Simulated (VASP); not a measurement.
# MnCl2 (R-3m) in VASP: notebook

The runs below take MnCl2 through single point, with PBEsol.

Program: VASP 6.6.1. These are calculated values, not measurements. Logs are shortened: lines on timing, memory, paths and dates and some standing lists are left out, and cuts for length are marked.

### 1 The cell of the first run

Symmetry: R-3m, No. 166, trigonal system. Conventional cell: a = 3.611 Å, b = 3.611 Å, c = 17.113 Å, α = 90.00°, β = 90.00°, γ = 120.00°. Mn (site symmetry -3m) has 6 Cl at 2.53 Å within 3.3 Å. Cl (site symmetry 3m) has 3 Mn at 2.53 Å within 3.3 Å.

### 2 Single point, PBEsol, collinear spin, ferromagnetic start (21.47 Å³/atom)

The input, INCAR:

```
SYSTEM = MnCl2
PREC     = Accurate       ! precision mode
ENCUT    = 520            ! plane-wave cutoff, eV
EDIFF    = 1E-6           ! SCF threshold, eV
ISMEAR   = -1             ! smearing method
SIGMA    = 0.08           ! smearing width, eV
LREAL    = .FALSE.        ! projectors in reciprocal space
LASPH    = .TRUE.         ! aspherical terms in the spheres
NELM     = 150            ! most SCF steps
ALGO     = Normal         ! electronic algorithm
ISIF     = 2              ! what is computed and relaxed
LWAVE    = .FALSE.        ! write WAVECAR
LCHARG   = .FALSE.        ! write CHGCAR
ISPIN    = 2              ! spin polarisation
MAGMOM   = 4 0 0          ! initial moments
LORBIT   = 11             ! projections on sites
LMAXMIX  = 4              ! l up to which the mixer works
GGA      = PS             ! functional
NBANDS   = 24             ! bands
```

The input, KPOINTS:

```
regular mesh
0
G
  9 9 9
  0 0 0
```

The input, POSCAR:

```
MnCl2
1.0
    1.8053771984      1.0423350114      5.7044564397
   -1.8053771984      1.0423350114      5.7044564397
    0.0000000000     -2.0846700229      5.7044564397
Mn Cl
1 2
Direct
    0.0000000000      0.0000000000      0.0000000000
    0.2500000000      0.2500000000      0.2500000000
    0.7500000000      0.7500000000      0.7500000000
```

Potentials or basis: VASP PAW PBE potentials, release 64 (Mn_pv, Cl).

Command:

```console
cat potpaw_PBE.64/Mn_pv/POTCAR potpaw_PBE.64/Cl/POTCAR > POTCAR
mpirun -np 1 vasp_std > vasp.out
```

OUTCAR:

```text
SYSTEM = MnCl2
   PREC = Accurate
   ENCUT = 520
   EDIFF = 1E-6
   ISMEAR = -1
   LREAL = .FALSE.
   LASPH = .TRUE.
   NELM = 150
   ISIF = 2
   ISPIN = 2
   LORBIT = 11
   GGA = PS

 ion  position               nearest neighbor table
   1  0.000  0.000  0.000-   3 2.53   2 2.53   3 2.53   3 2.53   2 2.53   2 2.53
   2  0.250  0.250  0.250-   1 2.53   1 2.53   1 2.53
   3  0.750  0.750  0.750-   1 2.53   1 2.53   1 2.53

  LATTYP: Found a trigonal (rhomboedric) cell.
 ALAT       =     6.0734399130
 COS(alpha) =     0.8232756376

  Lattice vectors:

 A1 = (   1.8053771984,   1.0423350114,   5.7044564397)
 A2 = (  -1.8053771984,   1.0423350114,   5.7044564397)
 A3 = (   0.0000000000,  -2.0846700229,   5.7044564397)

Analysis of symmetry for initial positions (statically):
=====================================================================
 Subroutine PRICEL returns:
 Original cell was already a primitive cell.

 Routine SETGRP: Setting up the symmetry group for a
 trigonal (rhombohedral) supercell.

 Subroutine GETGRP returns: Found 12 space group operations
 (whereof 12 operations were pure point group operations)
 out of a pool of 12 trial point group operations.

The static configuration has the point symmetry D_3d.

Analysis of symmetry for dynamics (positions and initial velocities):
=====================================================================
 Subroutine PRICEL returns:
 Original cell was already a primitive cell.

 Routine SETGRP: Setting up the symmetry group for a
 trigonal (rhombohedral) supercell.

 Subroutine GETGRP returns: Found 12 space group operations
 (whereof 12 operations were pure point group operations)
 out of a pool of 12 trial point group operations.

The dynamic configuration has the point symmetry D_3d.

Analysis of structural, dynamic, and magnetic symmetry:
=====================================================================
 Subroutine PRICEL returns:
 Original cell was already a primitive cell.

 Routine SETGRP: Setting up the symmetry group for a
 trigonal (rhombohedral) supercell.

 Subroutine GETGRP returns: Found 12 space group operations
 (whereof 12 operations were pure point group operations)
 out of a pool of 12 trial point group operations.

The overall configuration has the point symmetry D_3d.

 Subroutine INISYM returns: Found 12 space group operations
 (whereof 12 operations are pure point group operations),
 and found     1 'primitive' translations

----------------------------------------------------------------------------------------

                                     Primitive cell

  volume of cell :      64.4081

  direct lattice vectors                    reciprocal lattice vectors
     1.805377198  1.042335011  5.704456440     0.276950435  0.159897408  0.058433847
    -1.805377198  1.042335011  5.704456440    -0.276950435  0.159897408  0.058433847
     0.000000000 -2.084670023  5.704456440     0.000000000 -0.319794816  0.058433847

  length of vectors
     6.073439913  6.073439913  6.073439913     0.325089586  0.325089586  0.325089586

  position of ions in fractional coordinates (direct lattice)
     0.000000000  0.000000000  0.000000000
     0.250000000  0.250000000  0.250000000
     0.750000000  0.750000000  0.750000000

  ion indices of the primitive-cell ions
   primitive index   ion index
                 1           1
                 2           2
                 3           3

----------------------------------------------------------------------------------------

 KPOINTS: regular mesh

Automatic generation of k-mesh.
 Grid dimensions read from file:
 generate k-points for:    9    9    9

 Generating k-lattice:

  Cartesian coordinates                     Fractional coordinates (reciprocal lattice)
     0.030772271  0.017766379  0.006492650     0.111111111  0.000000000  0.000000000
    -0.030772271  0.017766379  0.006492650     0.000000000  0.111111111  0.000000000
     0.000000000 -0.035532757  0.006492650     0.000000000  0.000000000  0.111111111

  Length of vectors
     0.036121065  0.036121065  0.036121065

  Shift w.r.t. Gamma in fractional coordinates (k-lattice)
     0.000000000  0.000000000  0.000000000

 Subroutine IBZKPT returns following result:
 ===========================================

 Found     85 irreducible k-points:

 Following reciprocal coordinates:
            Coordinates               Weight
  0.000000  0.000000  0.000000      1.000000
  0.111111  0.000000  0.000000      6.000000
  0.222222  0.000000  0.000000      6.000000
  0.333333  0.000000  0.000000      6.000000
  0.444444  0.000000  0.000000      6.000000
  0.111111  0.111111  0.000000      6.000000
[... 16 lines left out ...]
 -0.333333  0.333333  0.000000      6.000000
  0.444444  0.444444  0.000000      6.000000
 [... further k-points ...]
   k-points           NKPTS =     85   k-points in BZ     NKDIM =     85   number of bands    NBANDS=     24
   number of dos      NEDOS =    301   number of ions     NIONS =      3
   total plane-waves  NPLWV = 110592
   dimension x,y,z NGX =    48 NGY =   48 NGZ =   48
   dimension x,y,z NGXF=    96 NGYF=   96 NGZF=   96
   ions per type =               1   2
   NGX,Y,Z   is equivalent  to a cutoff of  13.14, 13.14, 13.14 a.u.
   NGXF,Y,Z  is equivalent  to a cutoff of  26.28, 26.28, 26.28 a.u.
 SYSTEM =  MnCl2
   PREC   = accura    normal or accurate (medium, high low for compatibility)
   ISTART =      0    job   : 0-new  1-cont  2-samecut
   ICHARG =      2    charge: 1-file 2-atom 10-const
   ISPIN  =      2    spin polarized calculation?
   LNONCOLLINEAR =      F non collinear calculations
   LSORBIT =      F    spin-orbit coupling
   LASPH  =      T    aspherical Exc in radial PAW
   ENCUT  =  520.0 eV  38.22 Ry    6.18 a.u.  11.29 11.29 11.29*2*pi/ulx,y,z
   NELM   =    150;   NELMIN=  2; NELMDL= -5     # of ELM steps
   EDIFF  = 0.1E-05   stopping-criterion for ELM
   LREAL  =      F    real-space projection
   EDIFFG = 0.1E-04   stopping-criterion for IOM
   NSW    =      0    number of steps for IOM
   IBRION =     -1    ionic relax: 0-MD 1-quasi-New 2-CG
   NFREE  =      0    steps in history (QN), initial steepest desc. (CG)
   ISIF   =      2    stress and relaxation
   ISYM   =      2    0-nonsym 1-usesym 2-fastsym
   POTIM  = 0.5000    time-step for ionic-motion
   TEBEG  =    0.0;   TEEND  =   0.0 temperature during run
   PSTRESS=    0.0 pullay stress
   NELECT =      27.0000    total number of electrons
   NUPDOWN=      -1.0000    fix difference up-down
   EMIN   =  10.00;   EMAX   =-10.00  energy-range for DOS
   EFERMI =   0.00;   METHOD = LEGACY
   ISMEAR =    -1;   SIGMA  =   0.08  broadening in eV -4-tet -1-fermi 0-gaus
   EFERMI_NEDOS =   21; number of points for ismear=-14 and -15
   IALGO  =     38    algorithm
   IMIX   =      4    mixing-type and parameters
     AMIX     =   0.40;   BMIX     =  1.00
     AMIX_MAG =   1.60;   BMIX_MAG =  1.00
  volume/ion in A,a.u.               =      21.47       144.88
  Fermi-wavevector in a.u.,A,eV,Ry     =   1.225225  2.315339 20.424741  1.501176
  Thomas-Fermi vector in A             =   2.360271
   LORBIT       =     11    0 simple, 1 ext, 2 COOP (PROOUT), +10 PAW based schemes
   GGA     = PS    functional components
   LHFCALC =     F    Hartree Fock is set to
   AEXX    =    0.0000 exact exchange contribution
   IVDW    =     0    specifies the selected vdW correction
   LEPSILON=     F    determine dielectric tensor
   LRPA    =     F    only Hartree local field effects (RPA)
 spin polarized calculation
  energy-cutoff  :      520.00
  volume of cell :       64.41
 maximum number of plane-waves:      1755
 NGX is ok and might be reduce to    48
   NGX = 23   NGY = 23   NGZ = 23

 number of electron      27.0000005 magnetization       5.0000405

 Free energy of the ion-electron system (eV)
  ---------------------------------------------------
  ext. energy  EPLUGINS =         0.00000000
  ---------------------------------------------------
  free energy    TOTEN  =       -16.65491866 eV

  energy without entropy =      -16.65488859  energy(sigma->0) =      -16.65490362

 E-fermi :   3.7948     XC(G=0):  -9.4884

 val. band max:        3.0568982872   @ k =   0.4444   0.4444   0.0000
 cond. band min:       4.4271228983   @ k =  -0.4444  -0.4444   0.1111
 fundamental gap:      1.3702246111
 Fermi energy:         3.7948152725

 spin component 1

 k-point     1 :       0.0000    0.0000    0.0000
  band No.  band energies     occupation
      1     -46.5650      1.00000
      2     -46.5606      1.00000
      3     -46.5606      1.00000
      4     -12.7546      1.00000
      5     -11.8435      1.00000
      6      -2.6622      1.00000
[... 16 lines left out ...]
     23      13.8127      0.00000
     24      14.3540      0.00000
[... 598 lines left out ...]
      2     -46.5639      1.00000
      3     -46.5627      1.00000
      4     -11.9704      1.00000
      5     -11.7939      1.00000
      6      -2.7237      1.00000
[... 16 lines left out ...]
     23      14.9487      0.00000
     24      17.4871      0.00000

 [... further k-points ...]

 spin component 2

 k-point     1 :       0.0000    0.0000    0.0000
  band No.  band energies     occupation
      1     -41.8460      1.00000
      2     -41.8460      1.00000
      3     -41.8418      1.00000
      4     -12.5452      1.00000
      5     -11.6708      1.00000
      6      -2.1650      1.00000
[... 16 lines left out ...]
     23      14.5203      0.00000
     24      14.9745      0.00000
[... 598 lines left out ...]
      2     -41.8488      1.00000
      3     -41.8401      1.00000
      4     -11.7943      1.00000
      5     -11.6051      1.00000
      6      -2.2131      1.00000
[... 16 lines left out ...]
     23      15.1929      0.00000
     24      18.0360      0.00000

 [... further k-points ...]

------------------------ aborting loop because EDIFF is reached ----------------------------------------

  FORCE on cell =-STRESS in cart. coord.  units (eV):
  Direction    XX          YY          ZZ          XY          YZ          ZX
  --------------------------------------------------------------------------------------
  -------------------------------------------------------------------------------------
  Total       -0.0925760     -0.0925760     -0.2825953      0.0000000      0.0000000      0.0000000
  in kB       -2.3028639     -2.3028639     -7.0296667      0.0000000      0.0000000      0.0000000
  external PRESSURE =      -3.8784648 kB  Pullay stress =       0.0000000 kB

 VOLUME and BASIS-vectors are now :
 -----------------------------------------------------------------------------
  energy-cutoff  :      520.00
  volume of cell :       64.41
      direct lattice vectors                 reciprocal lattice vectors
     1.805377198  1.042335011  5.704456440     0.276950435  0.159897408  0.058433847
    -1.805377198  1.042335011  5.704456440    -0.276950435  0.159897408  0.058433847
     0.000000000 -2.084670023  5.704456440     0.000000000 -0.319794816  0.058433847

 POSITION                                       TOTAL-FORCE (eV/Angst)
 -----------------------------------------------------------------------------------
      0.00000      0.00000      0.00000         0.000000      0.000000     -0.000000
      0.00000     -0.00000      4.27834         0.000000     -0.000000      0.363925
      0.00000     -0.00000     12.83503         0.000000      0.000000     -0.363925
 -----------------------------------------------------------------------------------
    total drift:                               -0.000000      0.000000      0.000000

  FREE ENERGIE OF THE ION-ELECTRON SYSTEM (eV)
  ---------------------------------------------------
  free  energy   TOTEN  =       -16.6549186609 eV

  energy  without entropy=      -16.6548885884  energy(sigma->0) =      -16.65490362

 total charge

# of ion       s       p       d       tot
------------------------------------------
    1        0.202   6.164   4.927  11.292
    2        1.591   3.500   0.000   5.091
    3        1.591   3.500   0.000   5.091
--------------------------------------------------
tot          3.384  13.163   4.927  21.474

 magnetization (x)

# of ion       s       p       d       tot
------------------------------------------
    1        0.030   0.025   4.380   4.434
    2        0.008   0.096   0.000   0.104
    3        0.008   0.096   0.000   0.104
--------------------------------------------------
tot          0.047   0.216   4.380   4.643
```

Wall time 4.2 min (1 thread of Intel Xeon 6975P-C (Granite Rapids), shared host); peak memory 0.51 GiB.

Results:

```yaml
Free_energy: -16.6549 eV
Pressure: -0.4 GPa
Largest_force: 0.364 eV/Å
Band_gap_on_the_k_mesh: 1.37 eV (least direct gap 1.38 eV)
Net_moment: 5.00 μB per cell
Site_moments: Mn +4.43; Cl +0.10 μB
Valence_electrons_inside_the_program's_atomic_spheres: Mn 11.29; Cl 5.09
```

Forces on the atoms (eV/Å):
```
Mn   0.000  0.000  0.000
Cl   0.000  0.000  0.364
Cl   0.000  0.000 -0.364
```

Stress tensor (GPa, compression positive):
```
-0.23  0.00  0.00
 0.00 -0.23  0.00
 0.00  0.00 -0.70
```

Levels at points of the mesh, in eV from the valence-band top:
Spin up:
```tsv
k point	band 12	band 13	band 14	band 15	band 16	band 17	band 18	band 19	band 20	band 21
(0.00, 0.00, 0.00)	-2.10	-1.84	-1.81	-0.13	-0.13	3.25	4.97	8.37	8.37	10.75
```
Spin down:
```tsv
k point	band 7	band 8	band 9	band 10	band 11	band 12	band 13	band 14	band 15	band 16
(0.00, 0.00, 0.00)	-3.00	-3.00	-1.92	-1.92	-1.67	1.88	1.88	2.14	2.96	2.96
```

Caveat: the PAW data sets were made with another functional, which shifts forces and pressure a little; a cell with one magnetic atom can't hold antiferromagnetic order, which such compounds often take. A k mesh can miss the band edges.

### 3 Single point, PBEsol, collinear spin, ferromagnetic start

This run uses another cell than the first one, of 22.84 Å³/atom.

The input, INCAR:

```
PREC     = Accurate       # precision mode
ENCUT    = 520            # plane-wave cutoff, eV
EDIFF    = 1E-6           # SCF threshold, eV
ISMEAR   = -1             # smearing method
SIGMA    = 0.08           # smearing width, eV
LREAL    = False          # projectors in reciprocal space
LASPH    = True           # aspherical terms in the spheres
NELM     = 150            # most SCF steps
ALGO     = Normal         # electronic algorithm
ISIF     = 2              # what is computed and relaxed
LWAVE    = False          # write WAVECAR
LCHARG   = False          # write CHGCAR
ISPIN    = 2              # spin polarisation
MAGMOM   = 4 0 0          # initial moments
LORBIT   = 11             # projections on sites
LMAXMIX  = 4              # l up to which the mixer works
GGA      = PS             # functional
NBANDS   = 24             # bands
```

The input, KPOINTS:

```
regular mesh
0
Gamma
  9 9 9
```

The input, POSCAR:

```
MnCl2
1.0
    1.8430000000      1.0640565461      5.8233333333
   -1.8430000000      1.0640565461      5.8233333333
    0.0000000000     -2.1281130922      5.8233333333
Mn Cl
1 2
Direct
    0.0000000000      0.0000000000      0.0000000000
    0.2500000000      0.2500000000      0.2500000000
    0.7500000000      0.7500000000      0.7500000000
```

Potentials or basis: VASP PAW PBE potentials, release 64 (Mn_pv, Cl).

Command:

```console
cat potpaw_PBE.64/Mn_pv/POTCAR potpaw_PBE.64/Cl/POTCAR > POTCAR
mpirun -np 1 vasp_std > vasp.out
```

Run time: 3.9 min. Hardware: 1 thread of Intel Xeon 6975P-C (Granite Rapids), shared host; peak memory 0.52 GiB.

It converged, with:

```
Free energy                                           : -16.6061 eV
Pressure                                              : -3.3 GPa
Largest force                                         : 0.695 eV/Å
Band gap on the k mesh                                : 1.65 eV (least direct gap 1.66 eV)
Net moment                                            : 5.00 μB per cell
Site moments                                          : Mn +4.46; Cl +0.09 μB
Valence electrons inside the program's atomic spheres : Mn 11.24; Cl 5.08
```

Forces on the atoms (eV/Å):
```
Mn   0.000  0.000  0.000
Cl   0.000  0.000  0.695
Cl   0.000  0.000 -0.695
```

Stress tensor (GPa, compression positive):
```
-3.22  0.00  0.00
 0.00 -3.22  0.00
 0.00  0.00 -3.50
```

Levels at points of the mesh, in eV from the valence-band top:
Spin up:
| k point | band 12 | band 13 | band 14 | band 15 | band 16 | band 17 | band 18 | band 19 | band 20 | band 21 |
| --- | --- | --- | --- | --- | --- | --- | --- | --- | --- | --- |
| (0.00, 0.00, 0.00) | -1.83 | -1.70 | -1.60 | -0.09 | -0.09 | 3.15 | 5.15 | 8.46 | 8.46 | 10.52 |
Spin down:
| k point | band 7 | band 8 | band 9 | band 10 | band 11 | band 12 | band 13 | band 14 | band 15 | band 16 |
| --- | --- | --- | --- | --- | --- | --- | --- | --- | --- | --- |
| (0.00, 0.00, 0.00) | -2.63 | -2.63 | -1.68 | -1.68 | -1.45 | 2.09 | 2.09 | 2.31 | 3.04 | 3.04 |

Caveat: the cell stands under tension; the PAW data sets were made with another functional, which shifts forces and pressure a little; a cell with one magnetic atom can't hold antiferromagnetic order, which such compounds often take. A k mesh can miss the band edges.
